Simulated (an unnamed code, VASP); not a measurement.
# ZnSe (Stilleite): VASP beside the unnamed code

Aim: how closely do two programs agree when they are given the same cell, functional and k mesh? The cell is taken from a series of runs on this material, whose earlier steps may have relaxed, scaled, displaced or heated it; both programs get it as it stands.

Calculated with the unnamed code; plane waves, with VASP 6.6.1 beside it; PBE.

**1. The structure**

It takes space group I-4m2 (No. 119, tetragonal). The conventional cell has a = 4.039 Å, b = 4.039 Å, c = 5.790 Å, α = 90.00°, β = 90.00°, γ = 90.00°. Zn has 4 Se at 2.48 Å nearest. Se has 4 Zn at 2.48 Å nearest. Farther neighbours and most contacts between anions are not listed.

Structure file:

```xyz
2
Lattice="0.0000 2.8562 2.8950 2.8562 0.0000 2.8950 2.8562 2.8562 0.0000" Properties=species:S:1:pos:R:3 pbc="T T T"
Zn    0.0000    0.0000    0.0000
Se    4.2843    4.2843    4.3425
```

**2. VASP: zone-centre phonons, PBE**

Second derivatives magnify differences that forces hide, and they need a tight electronic threshold.

Lines of VASP's logs that name or quote its potential files are left out.

Contents of INCAR:

```
SYSTEM = ZnSe
PREC = Accurate
ENCUT = 500
EDIFF = 1E-08
NELM = 120
ISMEAR = 0
SIGMA = 0.01
LREAL = .FALSE.
ALGO = Normal
GGA = PE
NBANDS = 15
LORBIT = 11
LWAVE = .FALSE.
LCHARG = .FALSE.
ISIF = 2
IBRION = 8
LEPSILON = .TRUE.
LASPH = .TRUE.
GGA_COMPAT = .FALSE.
EFERMI = MIDGAP
KPAR = 2
```

Contents of POSCAR:

```
ZnSe
1.0
    0.0000000000      2.8561930111      2.8949776385
    2.8561930111      0.0000000000      2.8949776385
    2.8561930111      2.8561930111      0.0000000000
Zn Se
1 1
Direct
    0.0000000000      0.0000000000      0.0000000000
    0.7500000000      0.7500000000      0.7500000000
```

Contents of KPOINTS:

```
Automatic mesh
0
Gamma
12 12 12
0 0 0
```

PAW data sets: Zn and Se (PBE family, release 64).

On the command line:

```sh
$ mpirun -np 2 vasp_std
```

Numbers of over 12 decimals in the logs are rounded to 6 here.

The log of the run:

```text
[banner, memory and clock lines left out]
running    2 mpi-ranks, on    1 nodes
 distrk:  each k-point on    1 cores,    2 groups
 distr:  one band on    1 cores,    1 groups

 POSCAR found type information on POSCAR ZnSe
 POSCAR found :  2 types and       2 ions
 LDA part: xc-table for (Slater+PW92), standard interpolation
 POSCAR, INCAR and KPOINTS ok, starting setup
 FFT: planning ... GRIDC
 FFT: planning ... GRID_SOFT
 FFT: planning ... GRID
 WAVECAR not read
 entering main loop
       N       E                     dE             d eps       ncg     rms          rms(c)
DAV:   1     0.874995007109E+02    0.87500E+02   -0.87160E+03  4890   0.132E+03
DAV:   2    -0.642623341507E+00   -0.88142E+02   -0.83007E+02  5387   0.255E+02
DAV:   3    -0.627337462345E+01   -0.56308E+01   -0.56056E+01  5982   0.640E+01
DAV:   4    -0.632206455754E+01   -0.48690E-01   -0.48682E-01  5814   0.644E+00
DAV:   5    -0.632230708763E+01   -0.24253E-03   -0.24253E-03  6318   0.412E-01    0.444E+00
DAV:   6    -0.605009484175E+01    0.27221E+00   -0.57028E-01  7270   0.247E+01    0.342E+00
DAV:   7    -0.603227352581E+01    0.17821E-01   -0.15705E-01  5506   0.366E+00    0.146E+00
DAV:   8    -0.603218796697E+01    0.85559E-04   -0.43957E-03  6013   0.630E-01    0.437E-01
DAV:   9    -0.603246236280E+01   -0.27440E-03   -0.10827E-03  5723   0.255E-01    0.689E-02
DAV:  10    -0.603255988932E+01   -0.97527E-04   -0.14377E-04  6004   0.948E-02    0.175E-02
DAV:  11    -0.603256652731E+01   -0.66380E-05   -0.28231E-05  5569   0.381E-02    0.532E-03
DAV:  12    -0.603256771667E+01   -0.11894E-05   -0.27017E-06  6192   0.980E-03    0.332E-03
DAV:  13    -0.603256779222E+01   -0.75549E-07   -0.58082E-07  5611   0.615E-03    0.674E-04
DAV:  14    -0.603256783914E+01   -0.46924E-07   -0.48420E-08  6255   0.257E-03    0.476E-04
DAV:  15    -0.603256784069E+01   -0.15486E-08   -0.56196E-09  4342   0.134E-03
   1 F= -.60325678E+01 E0= -.60325678E+01  d E =0.000000E+00
 Linear response reoptimize wavefunctions to high precision
DAV:   1    -0.603256785232E+01   -0.11628E-07   -0.79666E-10  4503   0.436E-04
DAV:   2    -0.603256785233E+01   -0.81855E-11   -0.15259E-10  2977   0.110E-04
 Linear response G [H, r] |phi>, progress :
  Direction:   1
       N       E                     dE             d eps       ncg     rms
RMM:   1    -0.510271053949E+02   -0.51027E+02    0.17379E+02  8034   0.670E+01
RMM:   2    -0.530702771495E+02   -0.20432E+01   -0.88641E+00  8397   0.214E+01
RMM:   3    -0.532003152147E+02   -0.13004E+00   -0.25765E-01  8766   0.418E+00
RMM:   4    -0.532111671555E+02   -0.10852E-01   -0.17040E-02  9284   0.808E-01
RMM:   5    -0.532114031923E+02   -0.23604E-03   -0.88354E-04  9374   0.201E-01
RMM:   6    -0.532114505652E+02   -0.47373E-04    0.18938E-04  9557   0.537E-02
RMM:   7    -0.532114765012E+02   -0.25936E-04    0.70191E-05  9450   0.165E-02
RMM:   8    -0.532114820180E+02   -0.55168E-05    0.40107E-05  8094   0.559E-03
RMM:   9    -0.532114844972E+02   -0.24792E-05    0.98319E-06  7305   0.219E-03
RMM:  10    -0.532114855402E+02   -0.10431E-05   -0.48179E-05  6718   0.109E-03
RMM:  11    -0.532114855361E+02    0.41073E-08   -0.49894E-05  6002   0.724E-04
RMM:  12    -0.532114866600E+02   -0.11239E-05   -0.55629E-05  5467   0.598E-04
RMM:  13    -0.532114863429E+02    0.31713E-06   -0.59740E-05  4892   0.567E-04
RMM:  14    -0.532114867045E+02   -0.36162E-06   -0.54011E-05  4460   0.539E-04
RMM:  15    -0.532114865283E+02    0.17618E-06   -0.69891E-05  4093   0.555E-04
 Linear response G [H, r] |phi>, progress :
  Direction:   2
       N       E                     dE             d eps       ncg     rms
RMM:   1    -0.476814754096E+02   -0.47681E+02    0.19380E+02  7894   0.675E+01
RMM:   2    -0.507308221754E+02   -0.30493E+01   -0.79368E+00  8362   0.205E+01
RMM:   3    -0.508482964798E+02   -0.11747E+00   -0.20267E-01  8663   0.381E+00
RMM:   4    -0.508577144622E+02   -0.94180E-02   -0.14636E-02  9362   0.750E-01
RMM:   5    -0.508579704986E+02   -0.25604E-03   -0.23955E-04  9300   0.182E-01
RMM:   6    -0.508580465154E+02   -0.76017E-04    0.17124E-04  9537   0.483E-02
RMM:   7    -0.508580696282E+02   -0.23113E-04    0.68878E-05  9377   0.150E-02
RMM:   8    -0.508580757121E+02   -0.60839E-05    0.43275E-05  8053   0.497E-03
RMM:   9    -0.508580777514E+02   -0.20393E-05    0.15589E-05  7174   0.198E-03
RMM:  10    -0.508580785331E+02   -0.78172E-06    0.12863E-04  6630   0.979E-04
RMM:  11    -0.508580789564E+02   -0.42335E-06    0.23766E-05  5857   0.661E-04
RMM:  12    -0.508580786501E+02    0.30629E-06    0.13800E-04  5430   0.554E-04
RMM:  13    -0.508580790325E+02   -0.38236E-06    0.20427E-05  4884   0.511E-04
RMM:  14    -0.508580787974E+02    0.23511E-06    0.11118E-04  4442   0.509E-04
RMM:  15    -0.508580793185E+02   -0.52109E-06    0.14187E-05  4062   0.505E-04
 Linear response G [H, r] |phi>, progress :
  Direction:   3
       N       E                     dE             d eps       ncg     rms
[...]
RMM:   8    -0.898039636076E+00    0.37072E-08   -0.25583E-08  5598   0.278E-04
 change of polarisation eV/A/(eV/A) component  3 :     0.635    -0.437     1.796
 dielectric tensor                  component  3 :     2.431    -1.674     7.881
 Linear response to external field, progress :
  Direction:   1
[...]
RMM:   3    -0.867209588766E+00    0.30485E-01   -0.26204E-02 14220   0.864E-01    0.789E-01
RMM:   4    -0.900926781564E+00   -0.33717E-01   -0.32354E-02 14683   0.948E-01    0.168E-01
RMM:   5    -0.919548485750E+00   -0.18622E-01   -0.14569E-03 14333   0.230E-01    0.332E-02
RMM:   6    -0.920612143009E+00   -0.10637E-02   -0.68834E-05 14249   0.478E-02    0.198E-02
RMM:   7    -0.921785647592E+00   -0.11735E-02   -0.18832E-05 14311   0.256E-02    0.174E-03
RMM:   8    -0.921858398073E+00   -0.72750E-04   -0.63484E-07 14948   0.357E-03    0.111E-03
RMM:   9    -0.921847468541E+00    0.10930E-04   -0.30427E-07 15013   0.175E-03    0.180E-04
RMM:  10    -0.921856728290E+00   -0.92597E-05   -0.57812E-08 14211   0.334E-04    0.843E-05
RMM:  11    -0.921852265030E+00    0.44633E-05   -0.11283E-08 13173   0.192E-04    0.166E-05
RMM:  12    -0.921851231934E+00    0.10331E-05    0.26179E-09  9188   0.489E-05    0.410E-06
 change of polarisation eV/A/(eV/A) component  3 :     0.549     0.048     1.694
 dielectric tensor                  component  3 :     2.104     0.184     7.488
 Linear response DOF=           4
 Linear response progress:
  Degree of freedom:   1/  4
       N       E                     dE             d eps       ncg     rms          rms(c)
RMM:   1    -0.211660484672E+00   -0.21166E+00   -0.17121E-02 20038   0.194E+00
RMM:   2    -0.210224659171E+00    0.14358E-02   -0.21357E-03 22709   0.332E-01    0.789E-02
RMM:   3    -0.209908882518E+00    0.31578E-03   -0.28873E-05 25710   0.423E-02    0.479E-02
RMM:   4    -0.209472542058E+00    0.43634E-03   -0.19957E-05 26115   0.310E-02    0.262E-03
RMM:   5    -0.209481181415E+00   -0.86394E-05   -0.52827E-07 27630   0.465E-03    0.747E-04
RMM:   6    -0.209476351665E+00    0.48297E-05   -0.79702E-08 27789   0.139E-03    0.427E-04
RMM:   7    -0.209475697497E+00    0.65417E-06   -0.16105E-08 26389   0.664E-04    0.433E-05
RMM:   8    -0.209475724189E+00   -0.26692E-07   -0.53263E-10 28502   0.114E-04    0.253E-05
RMM:   9    -0.209475833443E+00   -0.10925E-06    0.73733E-10 27111   0.668E-05    0.508E-06
RMM:  10    -0.209475835959E+00   -0.25164E-08    0.22359E-10 26738   0.158E-05    0.322E-06
 first order change of Fermi-energy  -0.11730E-04
 force on displaced ion       1 direction 1 :  -5.072   0.000  -0.000
 Born effective charge ion    1 direction 1 :   2.098   0.000   0.000
 Linear response progress:
  Degree of freedom:   2/  4
       N       E                     dE             d eps       ncg     rms          rms(c)
RMM:   1    -0.211701049006E+00   -0.21170E+00   -0.17196E-02 11783   0.193E+00
RMM:   2    -0.210289186565E+00    0.14119E-02   -0.21528E-03 13337   0.330E-01    0.797E-02
RMM:   3    -0.209974101515E+00    0.31509E-03   -0.28169E-05 15080   0.422E-02    0.484E-02
RMM:   4    -0.209540410068E+00    0.43369E-03   -0.19584E-05 15299   0.307E-02    0.259E-03
RMM:   5    -0.209549393523E+00   -0.89835E-05   -0.53276E-07 16138   0.461E-03    0.713E-04
RMM:   6    -0.209544961568E+00    0.44320E-05   -0.60125E-08 16266   0.134E-03    0.409E-04
RMM:   7    -0.209544061448E+00    0.90012E-06   -0.14547E-08 15417   0.649E-04    0.439E-05
RMM:   8    -0.209544078724E+00   -0.17277E-07   -0.31393E-10 16669   0.114E-04    0.242E-05
RMM:   9    -0.209544188729E+00   -0.11000E-06    0.50564E-11 15955   0.650E-05    0.498E-06
RMM:  10    -0.209544188206E+00    0.52346E-09    0.55490E-11 15650   0.162E-05    0.321E-06
 first order change of Fermi-energy   0.55403E+00
 force on displaced ion       1 direction 3 :   0.000   0.000  -5.088
 Born effective charge ion    1 direction 3 :   0.000   0.000   2.142
 Linear response progress:
  Degree of freedom:   3/  4
       N       E                     dE             d eps       ncg     rms          rms(c)
RMM:   1    -0.825522473216E-01   -0.82552E-01    0.10546E-01 34666   0.165E+00
RMM:   2    -0.820509335824E-01    0.50131E-03   -0.29047E-03 22310   0.450E-01    0.108E-01
RMM:   3    -0.822838316484E-01   -0.23290E-03   -0.12966E-04 25033   0.895E-02    0.606E-02
RMM:   4    -0.826997363914E-01   -0.41590E-03   -0.39468E-05 25175   0.447E-02    0.753E-03
RMM:   5    -0.827202956836E-01   -0.20559E-04   -0.13282E-06 25408   0.825E-03    0.415E-03
RMM:   6    -0.827113065529E-01    0.89891E-05   -0.97788E-08 25182   0.237E-03    0.138E-03
RMM:   7    -0.827100028456E-01    0.13037E-05   -0.55998E-08 24810   0.960E-04    0.206E-04
RMM:   8    -0.827121612612E-01   -0.21584E-05    0.71515E-09 25470   0.232E-04    0.545E-05
RMM:   9    -0.827120393320E-01    0.12193E-06    0.89905E-09 24651   0.128E-04    0.853E-06
RMM:  10    -0.827119896847E-01    0.49647E-07    0.12618E-08 25847   0.215E-05    0.655E-06
RMM:  11    -0.827120154444E-01   -0.25760E-07    0.11840E-08 24031   0.131E-05    0.197E-06
RMM:  12    -0.827120211654E-01   -0.57210E-08    0.12039E-08 18172   0.571E-06    0.219E-07
 first order change of Fermi-energy   0.55558E-04
 force on displaced ion       2 direction 1 :  -5.007   0.000  -0.000
 Born effective charge ion    2 direction 1 :  -2.103   0.000   0.000
 Linear response progress:
  Degree of freedom:   4/  4
       N       E                     dE             d eps       ncg     rms          rms(c)
RMM:   1    -0.825646626106E-01   -0.82565E-01    0.10720E-01 20081   0.165E+00
RMM:   2    -0.821192877186E-01    0.44537E-03   -0.29171E-03 13250   0.445E-01    0.110E-01
RMM:   3    -0.823575389129E-01   -0.23825E-03   -0.13167E-04 14675   0.890E-02    0.612E-02
RMM:   4    -0.827800862716E-01   -0.42255E-03   -0.41820E-05 14780   0.454E-02    0.766E-03
RMM:   5    -0.827993782439E-01   -0.19292E-04   -0.14113E-06 14791   0.862E-03    0.419E-03
RMM:   6    -0.827904356420E-01    0.89426E-05   -0.12915E-07 14706   0.241E-03    0.154E-03
RMM:   7    -0.827889374751E-01    0.14982E-05   -0.48092E-08 14429   0.103E-03    0.221E-04
RMM:   8    -0.827912056113E-01   -0.22681E-05   -0.45514E-09 15046   0.245E-04    0.552E-05
RMM:   9    -0.827910871632E-01    0.11845E-06   -0.87354E-10 14362   0.131E-04    0.905E-06
RMM:  10    -0.827910270156E-01    0.60148E-07   -0.11683E-10 15248   0.230E-05    0.685E-06
RMM:  11    -0.827910556294E-01   -0.28614E-07   -0.34274E-10 14235   0.133E-05    0.197E-06
RMM:  12    -0.827910615062E-01   -0.58769E-08   -0.20643E-10 10812   0.588E-06    0.209E-07
 first order change of Fermi-energy  -0.55340E+00
 force on displaced ion       2 direction 3 :   0.000   0.000  -5.037
 Born effective charge ion    2 direction 3 :   0.000   0.000  -2.147
 Born effective charges drift removed
 Linear response finished
```

Parts of OUTCAR (step 2):

```text
ion  position               nearest neighbor table
   1  0.000  0.000  0.000-   2 2.48   2 2.48   2 2.48   2 2.48
   2  0.750  0.750  0.750-   1 2.48   1 2.48   1 2.48   1 2.48

  LATTYP: Found a body centered tetragonal cell.
 ALAT       =     4.0392668931
 C/A-ratio  =     1.4334173577

 Subroutine GETGRP returns: Found  8 space group operations
 (whereof  8 operations were pure point group operations)

The static configuration has the point symmetry D_2d.

 Found    163 irreducible k-points:

   k-points           NKPTS =    163   k-points in BZ     NKDIM =    163   number of bands    NBANDS=     15

   dimension x,y,z NGX =    30 NGY =   30 NGZ =   30
   dimension x,y,z NGXF=    60 NGYF=   60 NGZF=   60

   ENCUT  =  500.0 eV  36.75 Ry    6.06 a.u.   7.41  7.41  7.36*2*pi/ulx,y,z

   NELECT =      18.0000    total number of electrons

 k-points in reciprocal lattice and weights: Automatic mesh
   0.00000000  0.00000000  0.00000000       0.001
   0.08333333  0.00000000  0.00000000       0.005
   0.16666667  0.00000000  0.00000000       0.005
   0.25000000  0.00000000  0.00000000       0.005
   0.33333333 -0.00000000  0.00000000       0.005
   0.41666667  0.00000000  0.00000000       0.005
   0.50000000  0.00000000  0.00000000       0.002
   0.08333333  0.08333333  0.00000000       0.001
   0.16666667  0.08333333  0.00000000       0.005
[...]
-0.33333333  0.16666667  0.50000000       0.002
  -0.25000000  0.25000000  0.50000000       0.001

 average (electrostatic) potential at core
       1 -37.3217       2 -56.2088

  Total        0.0583188      0.0583188     -0.0813640      0.0000000      0.0000000      0.0000000
  in kB        1.9781949      1.9781949     -2.7598936      0.0000000      0.0000000      0.0000000
  external PRESSURE =       0.3988320 kB  Pullay stress =       0.0000000 kB

  energy-cutoff  :      500.00
  volume of cell :       47.23
      direct lattice vectors                 reciprocal lattice vectors
     0.000000000  2.856193011  2.894977638    -0.175058197  0.175058197  0.172712906
     2.856193011  0.000000000  2.894977638     0.175058197 -0.175058197  0.172712906
     2.856193011  2.856193011  0.000000000     0.175058197  0.175058197 -0.172712906

 POSITION                                       TOTAL-FORCE (eV/Angst)
 -----------------------------------------------------------------------------------
      0.00000      0.00000      0.00000        -0.000000     -0.000000      0.000000
      4.28429      4.28429      4.34247         0.000000      0.000000     -0.000000
 -----------------------------------------------------------------------------------
    total drift:                                0.000000      0.000000      0.000001

 MACROSCOPIC STATIC DIELECTRIC TENSOR (including local field effects in DFT)
 ------------------------------------------------------
           7.460692    -0.000000     0.000000
           0.000000     7.460692     0.000000
           0.000000     0.000000     7.488096
 ------------------------------------------------------

 PIEZOELECTRIC TENSOR (including local field effects)  for field in x, y, z        (C/m^2)
          XX          YY          ZZ          XY          YZ          ZX
  --------------------------------------------------------------------------------
  x     0.00000     0.00000    -0.00000     0.00000     0.72016     0.00000
  y     0.00000     0.00000    -0.00000     0.00000     0.00000     0.72016
  z     0.00000     0.00000     0.00000     0.70682     0.00000     0.00000

 BORN EFFECTIVE CHARGES (including local field effects) (in |e|, cummulative output)
 ---------------------------------------------------------------------------------
 ion    1
    1     2.10085     0.00000     0.00000
    2     0.00000     2.10085     0.00000
    3     0.00000     0.00000     2.14459
 ion    2
    1    -2.10085     0.00000     0.00000
    2    -0.00000    -2.10085     0.00000
    3     0.00000     0.00000    -2.14459

 Eigenvectors and eigenvalues of the dynamical matrix
 ----------------------------------------------------

   1 f  =    5.882748 THz    36.962395 2PiTHz  196.227350 cm-1    24.329080 meV
             X         Y         Z           dx          dy          dz
      0.000000  0.000000  0.000000     0.000000    0.000000    0.741256
      4.284290  4.284290  4.342466     0.000000    0.000000   -0.671222

   2 f  =    5.870008 THz    36.882350 2PiTHz  195.802400 cm-1    24.276393 meV
             X         Y         Z           dx          dy          dz
      0.000000  0.000000  0.000000     0.741745    0.000000    0.000000
      4.284290  4.284290  4.342466    -0.670682    0.000000    0.000000

   3 f  =    5.870008 THz    36.882350 2PiTHz  195.802400 cm-1    24.276393 meV
             X         Y         Z           dx          dy          dz
      0.000000  0.000000  0.000000     0.000000    0.741745    0.000000
      4.284290  4.284290  4.342466     0.000000   -0.670682    0.000000

   4 f/i=    0.014522 THz     0.091242 2PiTHz    0.484389 cm-1     0.060057 meV
             X         Y         Z           dx          dy          dz
      0.000000  0.000000  0.000000     0.000000    0.000000   -0.671222
      4.284290  4.284290  4.342466     0.000000    0.000000   -0.741256

   5 f/i=    0.018768 THz     0.117923 2PiTHz    0.626033 cm-1     0.077618 meV
             X         Y         Z           dx          dy          dz
      0.000000  0.000000  0.000000     0.000000   -0.670682    0.000000
      4.284290  4.284290  4.342466     0.000000   -0.741745    0.000000

   6 f/i=    0.018768 THz     0.117923 2PiTHz    0.626033 cm-1     0.077618 meV
             X         Y         Z           dx          dy          dz
      0.000000  0.000000  0.000000    -0.670682    0.000000    0.000000
      4.284290  4.284290  4.342466    -0.741745    0.000000    0.000000

 MACROSCOPIC STATIC DIELECTRIC TENSOR IONIC CONTRIBUTION
 ------------------------------------------------------
           3.354944     0.000000     0.000000
           0.000000     3.354944     0.000000
           0.000000     0.000000     3.480518
 ------------------------------------------------------

 ELASTIC MODULI CONTR FROM IONIC RELAXATION (kBar)
 Direction    XX          YY          ZZ          XY          YZ          ZX
 --------------------------------------------------------------------------------
 XX           0.0000      0.0000      0.0000      0.0000      0.0000      0.0000
 YY           0.0000      0.0000      0.0000      0.0000      0.0000      0.0000
 ZZ           0.0000      0.0000      0.0000      0.0000      0.0000      0.0000
 XY           0.0000      0.0000      0.0000   -135.1618      0.0000      0.0000
 YZ           0.0000      0.0000      0.0000      0.0000   -133.2961      0.0000
 ZX           0.0000      0.0000      0.0000      0.0000      0.0000   -121.7688
 --------------------------------------------------------------------------------

 PIEZOELECTRIC TENSOR IONIC CONTR  for field in x, y, z        (C/m^2)
          XX          YY          ZZ          XY          YZ          ZX
  --------------------------------------------------------------------------------
  x     0.00000     0.00000     0.00000     0.00000    -0.62925     0.00000
  y     0.00000     0.00000     0.00000     0.00000    -0.00000    -0.60143
  z     0.00000     0.00000     0.00000    -0.64539     0.00000     0.00000
```

Energies printed during the response cycles are not total energies of the cell. The dielectric response converges more slowly with the mesh than energies do, so tensor and charges may still move on a finer one.

(Continued in part 2 of 2.)

[Lines on the potential files, build, host, timing and source positions are cut from VASP's logs without a mark.]

[Logs are printed without paths, hosts, clocks, repeated set-up lines and the standing remarks that a program may print on its own settings, such as how far it seeks lower states.]

[Hosts, paths, dates, database ids (printed as entryN), source tags and the programs' standing remarks are cut or masked in the printed files.]

[VASP runs that did not converge can be left out without a line of their own.]
